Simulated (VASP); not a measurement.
# Ti3Sn (Pm-3m) in VASP: single point with PBEsol

Aim: the single point of Ti3Sn with PBEsol.

Program: VASP 6.6.1. These are calculated values, not measurements. Logs are shortened: lines on timing, memory, paths and dates and some standing lists are left out, and cuts for length are marked.

### 1 The cell of the first run

Symmetry: Pm-3m, No. 221, cubic system. Conventional cell: a = 4.157 Å, b = 4.157 Å, c = 4.157 Å, α = 90.00°, β = 90.00°, γ = 90.00°. Ti (site symmetry 4/mmm) has 8 Ti at 2.94 Å and 4 Sn at 2.94 Å within 3.9 Å. Within 3.9 Å of Sn (site symmetry m-3m) lie 12 Ti at 2.94 Å.

### 2 Single point, PBEsol

Input file INCAR:

```
SYSTEM = Ti3Sn
ALGO = Normal ; EDIFF = 1E-6
ENCUT = 500 ; GGA = PS
GGA_COMPAT = .False. ; ISIF = 2
ISMEAR = 1 ; LASPH = .True.
LCHARG = .False. ; LREAL = .False.
LWAVE = .False. ; NBANDS = 33
NELM = 120 ; PREC = Accurate
SIGMA = 0.1
```

Input file KPOINTS:

```
k-points
0
Gamma
  11 11 11
  0 0 0
```

Input file POSCAR:

```
Ti3Sn
1.0
    4.1569290000      0.0000000000      0.0000000000
    0.0000000000      4.1569290000      0.0000000000
    0.0000000000      0.0000000000      4.1569290000
Ti Sn
3 1
Direct
    0.5000000000      0.5000000000      0.0000000000
    0.5000000000      0.0000000000      0.5000000000
    0.0000000000      0.5000000000      0.5000000000
    0.0000000000      0.0000000000      0.0000000000
```

Potentials or basis: VASP PAW PBE potentials, release 64 (Ti_sv, Sn_d).

Command:

```bash
$ cat potpaw_PBE.64/Ti_sv/POTCAR potpaw_PBE.64/Sn_d/POTCAR > POTCAR
$ mpirun -np 1 vasp_std > vasp.out
```

OUTCAR:

```text
SYSTEM = Ti3Sn
   EDIFF = 1E-6
   ENCUT = 500
   GGA = PS
   ISIF = 2
   ISMEAR = 1
   LASPH = .True.
   LREAL = .False.
   NELM = 120
   PREC = Accurate

 ion  position               nearest neighbor table
   1  0.500  0.500  0.000-   4 2.94   4 2.94   4 2.94   4 2.94
   2  0.500  0.000  0.500-   4 2.94   4 2.94   4 2.94   4 2.94
   3  0.000  0.500  0.500-   4 2.94   4 2.94   4 2.94   4 2.94
   4  0.000  0.000  0.000-   1 2.94   2 2.94   3 2.94   2 2.94   3 2.94   1 2.94   3 2.94   3 2.94
                             1 2.94   2 2.94   2 2.94   1 2.94

  LATTYP: Found a simple cubic cell.
 ALAT       =     4.1569290000

  Lattice vectors:

 A1 = (   4.1569290000,   0.0000000000,   0.0000000000)
 A2 = (   0.0000000000,   4.1569290000,   0.0000000000)
 A3 = (   0.0000000000,   0.0000000000,   4.1569290000)

Analysis of symmetry for initial positions (statically):
=====================================================================
 Subroutine PRICEL returns:
 Original cell was already a primitive cell.

 Routine SETGRP: Setting up the symmetry group for a
 simple cubic supercell.

 Subroutine GETGRP returns: Found 48 space group operations
 (whereof 48 operations were pure point group operations)
 out of a pool of 48 trial point group operations.

The static configuration has the point symmetry O_h .

Analysis of symmetry for dynamics (positions and initial velocities):
=====================================================================
 Subroutine PRICEL returns:
 Original cell was already a primitive cell.

 Routine SETGRP: Setting up the symmetry group for a
 simple cubic supercell.

 Subroutine GETGRP returns: Found 48 space group operations
 (whereof 48 operations were pure point group operations)
 out of a pool of 48 trial point group operations.

The dynamic configuration has the point symmetry O_h .

 Subroutine INISYM returns: Found 48 space group operations
 (whereof 48 operations are pure point group operations),
 and found     1 'primitive' translations

----------------------------------------------------------------------------------------

                                     Primitive cell

  volume of cell :      71.8320

  direct lattice vectors                    reciprocal lattice vectors
     4.156929000  0.000000000  0.000000000     0.240562203  0.000000000  0.000000000
     0.000000000  4.156929000  0.000000000     0.000000000  0.240562203  0.000000000
     0.000000000  0.000000000  4.156929000     0.000000000  0.000000000  0.240562203

  length of vectors
     4.156929000  4.156929000  4.156929000     0.240562203  0.240562203  0.240562203

  position of ions in fractional coordinates (direct lattice)
     0.500000000  0.500000000  0.000000000
     0.500000000  0.000000000  0.500000000
     0.000000000  0.500000000  0.500000000
     0.000000000  0.000000000  0.000000000

  ion indices of the primitive-cell ions
   primitive index   ion index
                 1           1
                 2           2
                 3           3
                 4           4

----------------------------------------------------------------------------------------

 KPOINTS: k-points

Automatic generation of k-mesh.
 Grid dimensions read from file:
 generate k-points for:   11   11   11

 Generating k-lattice:

  Cartesian coordinates                     Fractional coordinates (reciprocal lattice)
     0.021869291  0.000000000  0.000000000     0.090909091  0.000000000  0.000000000
     0.000000000  0.021869291  0.000000000     0.000000000  0.090909091  0.000000000
     0.000000000  0.000000000  0.021869291     0.000000000  0.000000000  0.090909091

  Length of vectors
     0.021869291  0.021869291  0.021869291

  Shift w.r.t. Gamma in fractional coordinates (k-lattice)
     0.000000000  0.000000000  0.000000000

 Subroutine IBZKPT returns following result:
 ===========================================

 Found     56 irreducible k-points:

 Following reciprocal coordinates:
            Coordinates               Weight
  0.000000  0.000000  0.000000      1.000000
  0.090909  0.000000  0.000000      6.000000
  0.181818  0.000000  0.000000      6.000000
  0.272727  0.000000  0.000000      6.000000
  0.363636  0.000000  0.000000      6.000000
  0.454545  0.000000  0.000000      6.000000
[... 16 lines left out ...]
  0.181818  0.090909  0.090909     24.000000
  0.272727  0.090909  0.090909     24.000000
 [... further k-points ...]
   k-points           NKPTS =     56   k-points in BZ     NKDIM =     56   number of bands    NBANDS=     33
   number of dos      NEDOS =    301   number of ions     NIONS =      4
   total plane-waves  NPLWV =  27000
   dimension x,y,z NGX =    30 NGY =   30 NGZ =   30
   dimension x,y,z NGXF=    60 NGYF=   60 NGZF=   60
   ions per type =               3   1
   NGX,Y,Z   is equivalent  to a cutoff of  12.00, 12.00, 12.00 a.u.
   NGXF,Y,Z  is equivalent  to a cutoff of  24.00, 24.00, 24.00 a.u.
 SYSTEM =  Ti3Sn
   PREC   = accura    normal or accurate (medium, high low for compatibility)
   ISTART =      0    job   : 0-new  1-cont  2-samecut
   ICHARG =      2    charge: 1-file 2-atom 10-const
   ISPIN  =      1    spin polarized calculation?
   LNONCOLLINEAR =      F non collinear calculations
   LSORBIT =      F    spin-orbit coupling
   LASPH  =      T    aspherical Exc in radial PAW
   ENCUT  =  500.0 eV  36.75 Ry    6.06 a.u.   7.58  7.58  7.58*2*pi/ulx,y,z
   NELM   =    120;   NELMIN=  2; NELMDL= -5     # of ELM steps
   EDIFF  = 0.1E-05   stopping-criterion for ELM
   LREAL  =      F    real-space projection
   EDIFFG = 0.1E-04   stopping-criterion for IOM
   NSW    =      0    number of steps for IOM
   IBRION =     -1    ionic relax: 0-MD 1-quasi-New 2-CG
   NFREE  =      0    steps in history (QN), initial steepest desc. (CG)
   ISIF   =      2    stress and relaxation
   ISYM   =      2    0-nonsym 1-usesym 2-fastsym
   POTIM  = 0.5000    time-step for ionic-motion
   TEBEG  =    0.0;   TEEND  =   0.0 temperature during run
   PSTRESS=    0.0 pullay stress
   NELECT =      50.0000    total number of electrons
   NUPDOWN=      -1.0000    fix difference up-down
   EMIN   =  10.00;   EMAX   =-10.00  energy-range for DOS
   EFERMI =   0.00;   METHOD = LEGACY
   ISMEAR =     1;   SIGMA  =   0.10  broadening in eV -4-tet -1-fermi 0-gaus
   EFERMI_NEDOS =   21; number of points for ismear=-14 and -15
   IALGO  =     38    algorithm
   IMIX   =      4    mixing-type and parameters
     AMIX     =   0.40;   BMIX     =  1.00
     AMIX_MAG =   1.60;   BMIX_MAG =  1.00
  volume/ion in A,a.u.               =      17.96       121.19
  Fermi-wavevector in a.u.,A,eV,Ry     =   1.450860  2.741728 28.640199  2.104995
  Thomas-Fermi vector in A             =   2.568424
   LORBIT       =      0    0 simple, 1 ext, 2 COOP (PROOUT), +10 PAW based schemes
   GGA     = PS    functional components
   LHFCALC =     F    Hartree Fock is set to
   AEXX    =    0.0000 exact exchange contribution
   IVDW    =     0    specifies the selected vdW correction
   LEPSILON=     F    determine dielectric tensor
   LRPA    =     F    only Hartree local field effects (RPA)
 non-spin polarized calculation
 Methfessel and Paxton  Order N= 1 SIGMA  =   0.10
  energy-cutoff  :      500.00
  volume of cell :       71.83
 maximum number of plane-waves:      1841
   NGX = 15   NGY = 15   NGZ = 15

 number of electron      50.0000003 magnetization

 Free energy of the ion-electron system (eV)
  ---------------------------------------------------
  ext. energy  EPLUGINS =         0.00000000
  ---------------------------------------------------
  free energy    TOTEN  =       -30.49203951 eV

  energy without entropy =      -30.49412408  energy(sigma->0) =      -30.49273437

 E-fermi :   9.2651     XC(G=0): -11.7572

 val. band max:        9.2542962803   @ k =   0.2727   0.0000   0.0000
 cond. band min:       9.2763404461   @ k =   0.3636   0.2727   0.0909
 fundamental gap:      0.0220441658
 Fermi energy:         9.2650881009

 k-point     1 :       0.0000    0.0000    0.0000
  band No.  band energies     occupation
      1     -47.3380      2.00000
      2     -47.2289      2.00000
      3     -47.2289      2.00000
      4     -23.8590      2.00000
      5     -23.8590      2.00000
      6     -23.8590      2.00000
[... 25 lines left out ...]
     32      11.9937      0.00000
     33      12.4081      0.00000

 k-point     2 :       0.0909    0.0000    0.0000
  band No.  band energies     occupation
      1     -47.3360      2.00000
      2     -47.2309      2.00000
      3     -47.2289      2.00000
      4     -23.8547      2.00000
      5     -23.8547      2.00000
      6     -23.8535      2.00000
[... 25 lines left out ...]
     32      11.9908      0.00000
     33      12.3383      0.00000

 k-point     3 :       0.1818    0.0000    0.0000
  band No.  band energies     occupation
      1     -47.3303      2.00000
      2     -47.2365      2.00000
      3     -47.2288      2.00000
      4     -23.8422      2.00000
      5     -23.8422      2.00000
      6     -23.8376      2.00000
[... 25 lines left out ...]
     32      11.9557      0.00000
     33      12.1575      0.00000

 k-point     4 :       0.2727    0.0000    0.0000
  band No.  band energies     occupation
      1     -47.3216      2.00000
      2     -47.2451      2.00000
      3     -47.2287      2.00000
      4     -23.8237      2.00000
      5     -23.8237      2.00000
      6     -23.8144      2.00000
[... 25 lines left out ...]
     32      11.7101      0.00000
     33      12.0641      0.00000

 k-point     5 :       0.3636    0.0000    0.0000
  band No.  band energies     occupation
      1     -47.3113      2.00000
      2     -47.2553      2.00000
      3     -47.2286      2.00000
      4     -23.8029      2.00000
      5     -23.8029      2.00000
      6     -23.7895      2.00000
[... 604 lines left out ...]
 k-point    22 :       0.0909    0.0909    0.0909
  band No.  band energies     occupation
      1     -47.3322      2.00000
      2     -47.2318      2.00000
      3     -47.2318      2.00000
      4     -23.8623      2.00000
      5     -23.8373      2.00000
      6     -23.8373      2.00000
[... 25 lines left out ...]
     32      11.8897      0.00000
     33      12.1691      0.00000

 k-point    23 :       0.1818    0.0909    0.0909
  band No.  band energies     occupation
      1     -47.3267      2.00000
      2     -47.2372      2.00000
      3     -47.2317      2.00000
      4     -23.8596      2.00000
      5     -23.8267      2.00000
      6     -23.8158      2.00000
[... 25 lines left out ...]
     32      11.8687      0.00000
     33      11.9468      0.00000

 k-point    24 :       0.2727    0.0909    0.0909
  band No.  band energies     occupation
      1     -47.3183      2.00000
      2     -47.2455      2.00000
      3     -47.2316      2.00000
      4     -23.8477      2.00000
      5     -23.8107      2.00000
      6     -23.7945      2.00000
[... 25 lines left out ...]
     32      11.6507      0.00000
     33      11.8731      0.00000

 [... further k-points ...]

------------------------ aborting loop because EDIFF is reached ----------------------------------------

  FORCE on cell =-STRESS in cart. coord.  units (eV):
  Direction    XX          YY          ZZ          XY          YZ          ZX
  --------------------------------------------------------------------------------------
  -------------------------------------------------------------------------------------
  Total       -1.7119067     -1.7119067     -1.7119067      0.0000000     -0.0000000      0.0000000
  in kB      -38.1832478    -38.1832478    -38.1832478      0.0000000     -0.0000000      0.0000000
  external PRESSURE =     -38.1832478 kB  Pullay stress =       0.0000000 kB

 VOLUME and BASIS-vectors are now :
 -----------------------------------------------------------------------------
  energy-cutoff  :      500.00
  volume of cell :       71.83
      direct lattice vectors                 reciprocal lattice vectors
     4.156929000  0.000000000  0.000000000     0.240562203  0.000000000  0.000000000
     0.000000000  4.156929000  0.000000000     0.000000000  0.240562203  0.000000000
     0.000000000  0.000000000  4.156929000     0.000000000  0.000000000  0.240562203

 POSITION                                       TOTAL-FORCE (eV/Angst)
 -----------------------------------------------------------------------------------
      2.07846      2.07846      0.00000         0.000000      0.000000      0.000000
      2.07846      0.00000      2.07846         0.000000      0.000000      0.000000
      0.00000      2.07846      2.07846         0.000000      0.000000      0.000000
      0.00000      0.00000      0.00000         0.000000      0.000000      0.000000
 -----------------------------------------------------------------------------------
    total drift:                                0.000000      0.000000     -0.000000

  FREE ENERGIE OF THE ION-ELECTRON SYSTEM (eV)
  ---------------------------------------------------
  free  energy   TOTEN  =       -30.4920395149 eV

  energy  without entropy=      -30.4941240758  energy(sigma->0) =      -30.49273437
```

Wall time 2.7 min (1 thread of Intel Xeon 8481C, shared host); peak memory 0.24 GiB.

Results:

* Free energy: -30.4920 eV
* Pressure: -3.8 GPa
* Band gap on the k mesh: zero (bands 25 and 26 overlap by 0.86 eV)

Caveat: the cell stands under tension; the PAW data sets were made with another functional, which shifts forces and pressure a little; spin-orbit coupling is left out, which moves the levels of the heavy elements.

The gap in the log of VASP goes by the Fermi energy; the results here count the filled bands.